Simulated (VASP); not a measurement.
# ScCl (R-3m) in VASP: single point with PBEsol

Aim: the single point of ScCl with PBEsol.

All numbers are computed with VASP 6.6.1; they aren't measurements. Logs are shortened: lines on timing, memory, paths and dates and some standing lists are left out, and cuts for length are marked.

**1. The cell of the first run**

The structure is trigonal, space group R-3m (No. 166). Conventional cell: a = 3.444 Å, b = 3.444 Å, c = 27.532 Å, α = 90.00°, β = 90.00°, γ = 120.00°. Sc (site symmetry 3m) has 3 Cl at 2.56 Å and 9 Sc at 3.22 to 3.44 Å within 3.5 Å. Cl (site symmetry 3m) has 3 Sc at 2.56 Å and 6 Cl at 3.44 Å within 3.5 Å.

**2. Single point, PBEsol**

Input file INCAR:

```
PREC = Accurate
ENCUT = 520
EDIFF = 1E-6
ISMEAR = -1
SIGMA = 0.1
LREAL = False
LASPH = True
NELM = 80
ALGO = Normal
ISIF = 2
LWAVE = False
LCHARG = False
GGA = PS
NBANDS = 26
```

Input file KPOINTS:

```
Automatic mesh
0
Gamma
  10 10 10
```

Input file POSCAR:

```
ScCl
1.0
    1.7221275269      0.9942707912      9.1772499285
   -1.7221275269      0.9942707912      9.1772499285
    0.0000000000     -1.9885415825      9.1772499285
Sc Cl
2 2
Direct
    0.2125856875      0.2125856875      0.2125856875
    0.7874143125      0.7874143125      0.7874143125
    0.3956928744      0.3956928744      0.3956928744
    0.6043071256      0.6043071256      0.6043071256
```

Potentials or basis: VASP PAW PBE potentials, release 64 (Sc_sv, Cl).

Started as:

```console
$ cat potpaw_PBE.64/Sc_sv/POTCAR potpaw_PBE.64/Cl/POTCAR > POTCAR
$ mpirun -np 1 vasp_std > vasp.out
```

OUTCAR:

```text
PREC = Accurate
   ENCUT = 520
   EDIFF = 1E-6
   ISMEAR = -1
   LREAL = False
   LASPH = True
   NELM = 80
   ISIF = 2
   GGA = PS

 ion  position               nearest neighbor table
   1  0.213  0.213  0.213-   4 2.56   4 2.56   4 2.56   2 3.22   2 3.22   2 3.22
   2  0.787  0.787  0.787-   3 2.56   3 2.56   3 2.56   1 3.22   1 3.22   1 3.22
   3  0.396  0.396  0.396-   2 2.56   2 2.56   2 2.56
   4  0.604  0.604  0.604-   1 2.56   1 2.56   1 2.56

  LATTYP: Found a trigonal (rhomboedric) cell.
 ALAT       =     9.3902190536
 COS(alpha) =     0.9327318993

  Lattice vectors:

 A1 = (   1.7221275269,   0.9942707912,   9.1772499285)
 A2 = (  -1.7221275269,   0.9942707912,   9.1772499285)
 A3 = (   0.0000000000,  -1.9885415825,   9.1772499285)

Analysis of symmetry for initial positions (statically):
=====================================================================
 Subroutine PRICEL returns:
 Original cell was already a primitive cell.

 Routine SETGRP: Setting up the symmetry group for a
 trigonal (rhombohedral) supercell.

 Subroutine GETGRP returns: Found 12 space group operations
 (whereof 12 operations were pure point group operations)
 out of a pool of 12 trial point group operations.

The static configuration has the point symmetry D_3d.

Analysis of symmetry for dynamics (positions and initial velocities):
=====================================================================
 Subroutine PRICEL returns:
 Original cell was already a primitive cell.

 Routine SETGRP: Setting up the symmetry group for a
 trigonal (rhombohedral) supercell.

 Subroutine GETGRP returns: Found 12 space group operations
 (whereof 12 operations were pure point group operations)
 out of a pool of 12 trial point group operations.

The dynamic configuration has the point symmetry D_3d.

 Subroutine INISYM returns: Found 12 space group operations
 (whereof 12 operations are pure point group operations),
 and found     1 'primitive' translations

----------------------------------------------------------------------------------------

                                     Primitive cell

  volume of cell :      94.2831

  direct lattice vectors                    reciprocal lattice vectors
     1.722127527  0.994270791  9.177249929     0.290338545  0.167627037  0.036321702
    -1.722127527  0.994270791  9.177249929    -0.290338545  0.167627037  0.036321702
[... 82 lines left out ...]
   ICHARG =      2    charge: 1-file 2-atom 10-const
   ISPIN  =      1    spin polarized calculation?
   LNONCOLLINEAR =      F non collinear calculations
   LSORBIT =      F    spin-orbit coupling
   LASPH  =      T    aspherical Exc in radial PAW
   ENCUT  =  520.0 eV  38.22 Ry    6.18 a.u.  17.46 17.46 17.46*2*pi/ulx,y,z
   NELM   =     80;   NELMIN=  2; NELMDL= -5     # of ELM steps
   EDIFF  = 0.1E-05   stopping-criterion for ELM
   LREAL  =      F    real-space projection
[... 7 lines left out ...]
   TEBEG  =    0.0;   TEEND  =   0.0 temperature during run
   PSTRESS=    0.0 pullay stress
   NELECT =      36.0000    total number of electrons
   NUPDOWN=      -1.0000    fix difference up-down
   EMIN   =  10.00;   EMAX   =-10.00  energy-range for DOS
   EFERMI =   0.00;   METHOD = LEGACY
   ISMEAR =    -1;   SIGMA  =   0.10  broadening in eV -4-tet -1-fermi 0-gaus
   EFERMI_NEDOS =   21; number of points for ismear=-14 and -15
   IALGO  =     38    algorithm
   IMIX   =      4    mixing-type and parameters
     AMIX     =   0.40;   BMIX     =  1.00
     AMIX_MAG =   1.60;   BMIX_MAG =  1.00
  volume/ion in A,a.u.               =      23.57       159.06
  Fermi-wavevector in a.u.,A,eV,Ry     =   1.187675  2.244381 19.192006  1.410573
  Thomas-Fermi vector in A             =   2.323821
   LORBIT       =      0    0 simple, 1 ext, 2 COOP (PROOUT), +10 PAW based schemes
   GGA     = PS    functional components
   LHFCALC =     F    Hartree Fock is set to
   AEXX    =    0.0000 exact exchange contribution
   IVDW    =     0    specifies the selected vdW correction
   LEPSILON=     F    determine dielectric tensor
   LRPA    =     F    only Hartree local field effects (RPA)
 non-spin polarized calculation
  energy-cutoff  :      520.00
  volume of cell :       94.28
 maximum number of plane-waves:      2571
 NGX is ok and might be reduce to    70
   NGX = 35   NGY = 35   NGZ = 35

 number of electron      35.9999999 magnetization

 Free energy of the ion-electron system (eV)
  ---------------------------------------------------
  ext. energy  EPLUGINS =         0.00000000
  ---------------------------------------------------
  free energy    TOTEN  =       -23.02966191 eV

  energy without entropy =      -22.84169477  energy(sigma->0) =      -22.93567834

 E-fermi :   3.7139     XC(G=0):  -9.3663

 val. band max:        3.7083504848   @ k =  -0.3000   0.5000   0.2000
 cond. band min:       3.7153306262   @ k =   0.5000   0.1000   0.1000
 fundamental gap:      0.0069801414
 Fermi energy:         3.7139114884

 k-point     1 :       0.0000    0.0000    0.0000
  band No.  band energies     occupation
      1     -45.7260      2.00000
      2     -45.6916      2.00000
      3     -24.5510      2.00000
      4     -24.3694      2.00000
      5     -24.3694      2.00000
      6     -24.3527      2.00000
[... 685 lines left out ...]
     25       6.9453      0.00000
     26       7.2255      0.00000

 [... further k-points ...]

------------------------ aborting loop because EDIFF is reached ----------------------------------------

  FORCE on cell =-STRESS in cart. coord.  units (eV):
  Direction    XX          YY          ZZ          XY          YZ          ZX
  --------------------------------------------------------------------------------------
  -------------------------------------------------------------------------------------
  Total        0.0522884      0.0522884      0.0968569      0.0000000     -0.0000000      0.0000000
  in kB        0.8885502      0.8885502      1.6459156      0.0000000     -0.0000000      0.0000000
  external PRESSURE =       1.1410053 kB  Pullay stress =       0.0000000 kB

 VOLUME and BASIS-vectors are now :
 -----------------------------------------------------------------------------
  energy-cutoff  :      520.00
  volume of cell :       94.28
      direct lattice vectors                 reciprocal lattice vectors
     1.722127527  0.994270791  9.177249929     0.290338545  0.167627037  0.036321702
    -1.722127527  0.994270791  9.177249929    -0.290338545  0.167627037  0.036321702
     0.000000000 -1.988541582  9.177249929     0.000000000 -0.335254074  0.036321702

 POSITION                                       TOTAL-FORCE (eV/Angst)
 -----------------------------------------------------------------------------------
      0.00000     -0.00000      5.85286         0.000000      0.000000     -0.036922
      0.00000     -0.00000     21.67889         0.000000     -0.000000      0.036922
      0.00000     -0.00000     10.89412         0.000000      0.000000     -0.039700
      0.00000     -0.00000     16.63763         0.000000     -0.000000      0.039700
 -----------------------------------------------------------------------------------
    total drift:                                0.000000      0.000000     -0.000000

  FREE ENERGIE OF THE ION-ELECTRON SYSTEM (eV)
  ---------------------------------------------------
  free  energy   TOTEN  =       -23.0296619062 eV

  energy  without entropy=      -22.8416947715  energy(sigma->0) =      -22.93567834
```

OSZICAR:

```text
N       E                     dE             d eps       ncg     rms          rms(c)
DAV:   1     0.538414227316E+03    0.53841E+03   -0.16847E+04  6048   0.137E+03
DAV:   2     0.366734369646E+02   -0.50174E+03   -0.49254E+03  6920   0.497E+02
DAV:   3    -0.223421030526E+02   -0.59016E+02   -0.57406E+02 10468   0.172E+02
DAV:   4    -0.251279090392E+02   -0.27858E+01   -0.27577E+01  9596   0.340E+01
DAV:   5    -0.251750547246E+02   -0.47146E-01   -0.46989E-01 10112   0.516E+00    0.110E+01
DAV:   6    -0.232786915256E+02    0.18964E+01   -0.45650E+00  9842   0.208E+01    0.439E+00
DAV:   7    -0.230441503989E+02    0.23454E+00   -0.10871E+00  9072   0.745E+00    0.157E+00
DAV:   8    -0.230306333500E+02    0.13517E-01   -0.11857E-01  9834   0.316E+00    0.599E-01
DAV:   9    -0.230291726546E+02    0.14607E-02   -0.13946E-02  9304   0.105E+00    0.312E-01
DAV:  10    -0.230296116781E+02   -0.43902E-03   -0.45387E-03  8912   0.690E-01    0.928E-02
DAV:  11    -0.230295409913E+02    0.70687E-04   -0.96446E-04  9152   0.354E-01    0.394E-02
DAV:  12    -0.230296369815E+02   -0.95990E-04   -0.14663E-04  8370   0.862E-02    0.143E-02
DAV:  13    -0.230296592507E+02   -0.22269E-04   -0.43532E-05  7112   0.325E-02    0.820E-03
DAV:  14    -0.230296617396E+02   -0.24890E-05   -0.61277E-06  7300   0.195E-02    0.232E-03
DAV:  15    -0.230296619062E+02   -0.16657E-06   -0.32086E-07  4728   0.692E-03
   1 F= -.23029662E+02 E0= -.22935678E+02  d E =-.187967E+00
```

It took 35 min on 1 thread of AMD EPYC 7R43 (Zen 3), shared host; peak memory 0.75 GiB.

What came out:

* Free energy: -23.0297 eV
* Pressure: 0.1 GPa
* Largest force: 0.040 eV/Å
* Band gap on the k mesh: zero (bands 18 and 19 overlap by 0.41 eV)

Forces on the atoms (eV/Å):
```
Sc   0.000  0.000 -0.037
Sc   0.000  0.000  0.037
Cl   0.000  0.000 -0.040
Cl   0.000  0.000  0.040
```

Levels at points of the mesh, in eV from the Fermi level:
```csv
k point,band 16,band 17,band 18,band 19,band 20,band 21
"(0.00, 0.00, 0.00)",-3.83,-2.11,0.22,1.43,1.43,1.53
"(0.50, 0.00, 0.00)",-4.36,-0.54,-0.31,-0.16,0.93,2.09
"(0.50, 0.50, 0.00)",-4.33,-0.60,-0.23,-0.20,0.97,2.06
"(0.50, 0.50, 0.50)",-3.85,-1.78,-0.08,1.42,1.42,1.58
```

Caveat: the PAW data sets were made with another functional, which shifts forces and pressure a little.
